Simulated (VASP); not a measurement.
# BPd2 (Pnnm) in VASP: notebook, part 2 of 2

VASP 6.6.1. Earlier steps stand in the parts before.

### 3 Single point, r2SCAN

This run uses another cell than the first one, of 11.95 Å³/atom.

Input file POSCAR:

```
BPd2
1.0
    4.6271153600      0.0000000000      0.0000000000
    0.0000000000      5.0242244100      0.0000000000
    0.0000000000      0.0000000000      3.0849001000
B Pd
2 4
Direct
    0.0000000000      0.0000000000      0.0000000000
    0.5000000000      0.5000000000      0.5000000000
    0.2494101703      0.3458764106      0.0000000000
    0.7505898297      0.6541235894      0.0000000000
    0.7494101703      0.1541235894      0.5000000000
    0.2505898297      0.8458764106      0.5000000000
```

Input file INCAR.step1:

```
PREC = Accurate
ENCUT = 520
ISMEAR = -1
SIGMA = 0.1
LREAL = False
LASPH = True
NELM = 80
NBANDS = 32
GGA = PE
ALGO = Normal
EDIFF = 1E-4
LWAVE = True
LCHARG = False
```

Input file INCAR.step2:

```
PREC = Accurate
ENCUT = 520
EDIFF = 1E-7
ISMEAR = -1
SIGMA = 0.1
LREAL = False
LASPH = True
NELM = 80
ALGO = Normal
ISIF = 2
LWAVE = False
LCHARG = False
METAGGA = R2SCAN
LMIXTAU = True
NBANDS = 32
ISTART = 1
```

Input file KPOINTS:

```
regular mesh
0
Gamma
  7 7 11
```

Potentials or basis: VASP PAW PBE potentials, release 64 (B, Pd).

Command:

```sh
$ cat potpaw_PBE.64/B/POTCAR potpaw_PBE.64/Pd/POTCAR > POTCAR
$ cp INCAR.step1 INCAR
$ mpirun -np 1 vasp_std > vasp.out
$ cp INCAR.step2 INCAR
$ mpirun -np 1 vasp_std > vasp.out
```

OUTCAR:

```text
PREC = Accurate
   ENCUT = 520
   EDIFF = 1E-7
   ISMEAR = -1
   LREAL = False
   LASPH = True
   NELM = 80
   ISIF = 2
   METAGGA = R2SCAN
   ISTART = 1

 ion  position               nearest neighbor table
   1  0.000  0.000  0.000-   5 2.08   6 2.08   5 2.08   6 2.08   3 2.09   4 2.09
   2  0.500  0.500  0.500-   3 2.08   4 2.08   3 2.08   4 2.08   5 2.09   6 2.09
   3  0.249  0.346  0.000-   2 2.08   2 2.08   1 2.09   4 2.78   4 2.79   5 2.94   5 2.94   5 2.94
                             5 2.94   6 2.95   6 2.95   6 2.95   6 2.95
   4  0.751  0.654  0.000-   2 2.08   2 2.08   1 2.09   3 2.78   3 2.79   6 2.94   6 2.94   6 2.94
                             6 2.94   5 2.95   5 2.95   5 2.95   5 2.95
   5  0.749  0.154  0.500-   1 2.08   1 2.08   2 2.09   6 2.78   6 2.79   3 2.94   3 2.94   3 2.94
                             3 2.94   4 2.95   4 2.95   4 2.95   4 2.95
   6  0.251  0.846  0.500-   1 2.08   1 2.08   2 2.09   5 2.78   5 2.79   4 2.94   4 2.94   4 2.94
                             4 2.94   3 2.95   3 2.95   3 2.95   3 2.95

  LATTYP: Found a simple orthorhombic cell.
 ALAT       =     3.0849001000
 B/A-ratio  =     1.4999238906
 C/A-ratio  =     1.6286506036

  Lattice vectors:

 A1 = (   0.0000000000,   0.0000000000,   3.0849001000)
 A2 = (   4.6271153600,   0.0000000000,   0.0000000000)
[... 186 lines left out ...]
 E-fermi :  10.1764     XC(G=0): -13.9803

 val. band max:       10.1700057731   @ k =   0.4286   0.1429   0.4545
 cond. band min:      10.1842422934   @ k =   0.2857   0.0000   0.1818
 fundamental gap:      0.0142365203
 Fermi energy:        10.1764397564

 k-point     1 :       0.0000    0.0000    0.0000
  band No.  band energies     occupation
      1      -1.5220      2.00000
      2       1.3344      2.00000
      3       2.6730      2.00000
      4       3.2125      2.00000
      5       3.4036      2.00000
      6       4.1962      2.00000
[... 829 lines left out ...]
     31      20.6934      0.00000
     32      20.7961      0.00000

 [... further k-points ...]
[... 5 lines left out ...]
  --------------------------------------------------------------------------------------
  -------------------------------------------------------------------------------------
  Total        6.3234433      6.5013661      6.0960182      0.0000000      0.0000000      0.0000000
  in kB      141.2679856    145.2428432    136.1872265      0.0000000      0.0000000      0.0000000
  external PRESSURE =     140.8993518 kB  Pullay stress =       0.0000000 kB

 VOLUME and BASIS-vectors are now :
 -----------------------------------------------------------------------------
  energy-cutoff  :      520.00
  volume of cell :       71.72
      direct lattice vectors                 reciprocal lattice vectors
     4.627115360  0.000000000  0.000000000     0.216117370  0.000000000  0.000000000
     0.000000000  5.024224410  0.000000000     0.000000000  0.199035696  0.000000000
     0.000000000  0.000000000  3.084900100     0.000000000  0.000000000  0.324159606

 POSITION                                       TOTAL-FORCE (eV/Angst)
 -----------------------------------------------------------------------------------
      0.00000      0.00000      0.00000         0.000000      0.000000      0.000000
      2.31356      2.51211      1.54245         0.000000      0.000000      0.000000
      1.15405      1.73776      0.00000        -0.002569     -0.002100      0.000000
      3.47307      3.28646      0.00000         0.002569      0.002100      0.000000
      3.46761      0.77435      1.54245        -0.002569      0.002100      0.000000
      1.15951      4.24987      1.54245         0.002569     -0.002100      0.000000
 -----------------------------------------------------------------------------------
    total drift:                                0.000000      0.000000     -0.000000

  FREE ENERGIE OF THE ION-ELECTRON SYSTEM (eV)
  ---------------------------------------------------
  free  energy   TOTEN  =      -108.0053808743 eV

  energy  without entropy=     -107.9525997644  energy(sigma->0) =     -107.97899032
```

OUTCAR.step1:

```text
PREC = Accurate
   ENCUT = 520
   ISMEAR = -1
   LREAL = False
   LASPH = True
   NELM = 80
[... 1083 lines left out ...]
      3.47307      3.28646      0.00000         0.050446      0.032957      0.000000
      3.46761      0.77435      1.54245        -0.050446      0.032957      0.000000
      1.15951      4.24987      1.54245         0.050446     -0.032957      0.000000
 -----------------------------------------------------------------------------------
    total drift:                                0.000000      0.000000     -0.000000

  FREE ENERGIE OF THE ION-ELECTRON SYSTEM (eV)
  ---------------------------------------------------
  free  energy   TOTEN  =       -35.6474470111 eV

  energy  without entropy=      -35.5920718846  energy(sigma->0) =      -35.61975945
```

It took 7.3 min on 1 thread of AMD EPYC 9R45 (Zen 5), shared host; peak memory 0.28 GiB.

What came out:

```yaml
Free_energy: -108.0054 eV
Pressure: 14.1 GPa
Largest_force: 0.003 eV/Å
Band_gap_on_the_k_mesh: zero (bands 23 and 24 overlap by 2.63 eV)
```

Forces in eV/Å, atoms in the order of the input:
```
B    0.000  0.000  0.000
B    0.000  0.000  0.000
Pd  -0.003 -0.002  0.000
Pd   0.003  0.002  0.000
Pd  -0.003  0.002  0.000
Pd   0.003 -0.002  0.000
```

Caveat: the cell stands under pressure; the PAW data sets were made with another functional, which shifts forces and pressure a little.

### 4 Single point, r2SCAN

This run uses another cell than the first one, of 12.21 Å³/atom.

Input file POSCAR:

```
BPd2
1.0
    4.6597017500      0.0000000000      0.0000000000
    0.0000000000      5.0596074400      0.0000000000
    0.0000000000      0.0000000000      3.1066254600
B Pd
2 4
Direct
    0.0000000000      0.0000000000      0.0000000000
    0.5000000000      0.5000000000      0.5000000000
    0.2511420436      0.3454832114      0.0000000000
    0.7488579564      0.6545167886      0.0000000000
    0.7511420436      0.1545167886      0.5000000000
    0.2488579564      0.8454832114      0.5000000000
```

Input file INCAR.step1:

```
ALGO = Normal ; EDIFF = 1E-4
ENCUT = 520 ; GGA = PE
ISMEAR = -1 ; LASPH = T
LCHARG = F ; LREAL = F
LWAVE = T ; NBANDS = 32
NELM = 80 ; PREC = Accurate
SIGMA = 0.1
```

Input file INCAR.step2:

```
ALGO = Normal ; EDIFF = 1E-7
ENCUT = 520 ; ISIF = 2
ISMEAR = -1 ; ISTART = 1
LASPH = T ; LCHARG = F
LMIXTAU = T ; LREAL = F
LWAVE = F ; METAGGA = R2SCAN
NBANDS = 32 ; NELM = 80
PREC = Accurate ; SIGMA = 0.1
```

Input file KPOINTS:

```
k-points
0
Gamma
  7 7 11
```

Potentials or basis: VASP PAW PBE potentials, release 64 (B, Pd).

Command:

```sh
$ cat potpaw_PBE.64/B/POTCAR potpaw_PBE.64/Pd/POTCAR > POTCAR
$ cp INCAR.step1 INCAR
$ mpirun -np 1 vasp_std > vasp.out
$ cp INCAR.step2 INCAR
$ mpirun -np 1 vasp_std > vasp.out
```

OUTCAR:

```text
EDIFF = 1E-7
   ENCUT = 520
   ISIF = 2
   ISMEAR = -1
   ISTART = 1
   LASPH = T
   LREAL = F
   METAGGA = R2SCAN
   NELM = 80
   PREC = Accurate

 ion  position               nearest neighbor table
   1  0.000  0.000  0.000-   5 2.09   6 2.09   5 2.09   6 2.09   3 2.10   4 2.10
   2  0.500  0.500  0.500-   3 2.09   4 2.09   3 2.09   4 2.09   5 2.10   6 2.10
   3  0.251  0.345  0.000-   2 2.09   2 2.09   1 2.10   4 2.80   4 2.81   5 2.96   5 2.96   5 2.96
                             5 2.96   6 2.97   6 2.97   6 2.97   6 2.97
   4  0.749  0.655  0.000-   2 2.09   2 2.09   1 2.10   3 2.80   3 2.81   6 2.96   6 2.96   6 2.96
                             6 2.96   5 2.97   5 2.97   5 2.97   5 2.97
   5  0.751  0.155  0.500-   1 2.09   1 2.09   2 2.10   6 2.80   6 2.81   3 2.96   3 2.96   3 2.96
                             3 2.96   4 2.97   4 2.97   4 2.97   4 2.97
   6  0.249  0.845  0.500-   1 2.09   1 2.09   2 2.10   5 2.80   5 2.81   4 2.96   4 2.96   4 2.96
                             4 2.96   3 2.97   3 2.97   3 2.97   3 2.97

  LATTYP: Found a simple orthorhombic cell.
 ALAT       =     3.1066254600
 B/A-ratio  =     1.4999238917
 C/A-ratio  =     1.6286506066

  Lattice vectors:

 A1 = (   0.0000000000,   0.0000000000,   3.1066254600)
 A2 = (   4.6597017500,   0.0000000000,   0.0000000000)
 A3 = (   0.0000000000,   5.0596074400,   0.0000000000)

Analysis of symmetry for initial positions (statically):
=====================================================================
 Subroutine PRICEL returns:
 Original cell was already a primitive cell.

 Routine SETGRP: Setting up the symmetry group for a
 simple orthorhombic supercell.

 Subroutine GETGRP returns: Found  8 space group operations
 (whereof  4 operations were pure point group operations)
 out of a pool of  8 trial point group operations.

The static configuration has the point symmetry C_2h.
 The point group associated with its full space group is D_2h.

Analysis of symmetry for dynamics (positions and initial velocities):
=====================================================================
 Subroutine PRICEL returns:
 Original cell was already a primitive cell.
[... 136 lines left out ...]
     AMIX     =   0.40;   BMIX     =  1.00
     AMIX_MAG =   1.60;   BMIX_MAG =  1.00
  volume/ion in A,a.u.               =      12.21        82.38
  Fermi-wavevector in a.u.,A,eV,Ry     =   1.401972  2.649344 26.742617  1.965527
  Thomas-Fermi vector in A             =   2.524781
   LORBIT       =      0    0 simple, 1 ext, 2 COOP (PROOUT), +10 PAW based schemes
   METAGGA = R2SCAN    functional components
   LHFCALC =     F    Hartree Fock is set to
   AEXX    =    0.0000 exact exchange contribution
   IVDW    =     0    specifies the selected vdW correction
   LEPSILON=     F    determine dielectric tensor
   LRPA    =     F    only Hartree local field effects (RPA)
 non-spin polarized calculation
  energy-cutoff  :      520.00
  volume of cell :       73.24
 maximum number of plane-waves:      1996
 NGX is ok and might be reduce to    36
   NGX = 17   NGY = 19   NGZ = 11

 number of electron      46.0000025 magnetization

 Free energy of the ion-electron system (eV)
  ---------------------------------------------------
  ext. energy  EPLUGINS =         0.00000000
  ---------------------------------------------------
  free energy    TOTEN  =      -108.11523482 eV

  energy without entropy =     -108.06095977  energy(sigma->0) =     -108.08809730

 E-fermi :   9.8258     XC(G=0): -13.8346

 val. band max:        9.7983280264   @ k =   0.2857   0.4286   0.2727
 cond. band min:       9.8384579699   @ k =   0.0000   0.2857   0.4545
 fundamental gap:      0.0401299435
 Fermi energy:         9.8258272009

 k-point     1 :       0.0000    0.0000    0.0000
  band No.  band energies     occupation
      1      -1.6902      2.00000
      2       1.1110      2.00000
      3       2.5151      2.00000
      4       3.0337      2.00000
      5       3.2021      2.00000
      6       4.0013      2.00000
[... 829 lines left out ...]
     31      20.1961      0.00000
     32      20.2991      0.00000

 [... further k-points ...]
[... 5 lines left out ...]
  --------------------------------------------------------------------------------------
  -------------------------------------------------------------------------------------
  Total        4.0652213      4.1939903      3.9925539      0.0000000      0.0000000      0.0000000
  in kB       88.9264466     91.7432600     87.3368521      0.0000000      0.0000000      0.0000000
  external PRESSURE =      89.3355196 kB  Pullay stress =       0.0000000 kB

 VOLUME and BASIS-vectors are now :
 -----------------------------------------------------------------------------
  energy-cutoff  :      520.00
  volume of cell :       73.24
      direct lattice vectors                 reciprocal lattice vectors
     4.659701750  0.000000000  0.000000000     0.214606010  0.000000000  0.000000000
     0.000000000  5.059607440  0.000000000     0.000000000  0.197643792  0.000000000
     0.000000000  0.000000000  3.106625460     0.000000000  0.000000000  0.321892682

 POSITION                                       TOTAL-FORCE (eV/Angst)
 -----------------------------------------------------------------------------------
      0.00000      0.00000      0.00000         0.000000     -0.000000      0.000000
      2.32985      2.52980      1.55331         0.000000     -0.000000      0.000000
      1.17025      1.74801      0.00000        -0.004775     -0.007268      0.000000
      3.48945      3.31160      0.00000         0.004775      0.007268     -0.000000
      3.50010      0.78179      1.55331        -0.004775      0.007268      0.000000
      1.15960      4.27781      1.55331         0.004775     -0.007268     -0.000000
 -----------------------------------------------------------------------------------
    total drift:                                0.000000     -0.000000      0.000000

  FREE ENERGIE OF THE ION-ELECTRON SYSTEM (eV)
  ---------------------------------------------------
  free  energy   TOTEN  =      -108.1152348231 eV

  energy  without entropy=     -108.0609597684  energy(sigma->0) =     -108.08809730
```

OUTCAR.step1:

```text
EDIFF = 1E-4
   ENCUT = 520
   GGA = PE
   ISMEAR = -1
   LASPH = T
[... 1083 lines left out ...]
      1.17025      1.74801      0.00000        -0.054358     -0.039097     -0.000000
      3.48945      3.31160      0.00000         0.054358      0.039097      0.000000
      3.50010      0.78179      1.55331        -0.054358      0.039097     -0.000000
      1.15960      4.27781      1.55331         0.054358     -0.039097      0.000000
 -----------------------------------------------------------------------------------
    total drift:                                0.000000     -0.000000      0.000000

  FREE ENERGIE OF THE ION-ELECTRON SYSTEM (eV)
  ---------------------------------------------------
  free  energy   TOTEN  =       -35.7818688938 eV

  energy  without entropy=      -35.7250177731  energy(sigma->0) =      -35.75344333
```

OSZICAR.step1:

```text
N       E                     dE             d eps       ncg     rms          rms(c)
DAV:   1     0.288545921870E+03    0.28855E+03   -0.23448E+04  6144   0.142E+03
DAV:   2    -0.300758601246E+02   -0.31862E+03   -0.29791E+03  6712   0.322E+02
DAV:   3    -0.397489423673E+02   -0.96731E+01   -0.95233E+01  7240   0.597E+01
DAV:   4    -0.398342513257E+02   -0.85309E-01   -0.85289E-01  6968   0.551E+00
DAV:   5    -0.398355547836E+02   -0.13035E-02   -0.13034E-02  7472   0.723E-01    0.256E+01
DAV:   6    -0.360353376522E+02    0.38002E+01   -0.14262E+01  6952   0.301E+01    0.784E+00
DAV:   7    -0.358300090584E+02    0.20533E+00   -0.17458E+00  6592   0.106E+01    0.581E+00
DAV:   8    -0.357873993601E+02    0.42610E-01   -0.46731E-02  7232   0.126E+00    0.109E+00
DAV:   9    -0.357818132836E+02    0.55861E-02   -0.15351E-02  7256   0.101E+00    0.118E-01
DAV:  10    -0.357818688938E+02   -0.55610E-04   -0.81816E-04  7032   0.188E-01
   1 F= -.35781869E+02 E0= -.35753443E+02  d E =-.568511E-01
```

Wall time 7.4 min (1 thread of AMD EPYC 9R45 (Zen 5), shared host); peak memory 0.28 GiB.

Results:

```
Free energy            : -108.1152 eV
Pressure               : 8.9 GPa
Largest force          : 0.009 eV/Å
Band gap on the k mesh : zero (bands 23 and 24 overlap by 2.56 eV)
```

Forces in eV/Å, atoms in the order of the input:
```
B    0.000  0.000  0.000
B    0.000  0.000  0.000
Pd  -0.005 -0.007  0.000
Pd   0.005  0.007  0.000
Pd  -0.005  0.007  0.000
Pd   0.005 -0.007  0.000
```

Stress tensor (GPa, compression positive):
```
8.89 0.00 0.00
0.00 9.17 0.00
0.00 0.00 8.73
```

Caveat: the cell stands under pressure; the PAW data sets were made with another functional, which shifts forces and pressure a little.

### 5 The runs side by side

| cell | k mesh | gap on the mesh (eV) | pressure (GPa) |
| --- | --- | --- | --- |
| a = 4.724, b = 5.129, c = 3.149 Å, 6 atoms, atomic positions A | 6 × 5 × 9 | none | 0.4 |
| a = 4.627, b = 5.024, c = 3.085 Å, 6 atoms, atomic positions B | 7 × 7 × 11 | none | 14.1 |
| a = 4.660, b = 5.060, c = 3.107 Å, 6 atoms, atomic positions C | 7 × 7 × 11 | none | 8.9 |

Alike in all rows: task single point; level r2SCAN; potentials or basis VASP PAW PBE potentials, release 64 (B, Pd); no spin polarisation; cutoff (eV) 520; smearing fermi-dirac 0.1 eV.

Caveats: the PAW data sets were made with another functional, which shifts forces and pressure a little; the cell stands under pressure (at least some runs).

Absolute energies hang on the potentials; compare differences alone.

The gap in the log of VASP goes by the Fermi energy; the results here count the filled bands.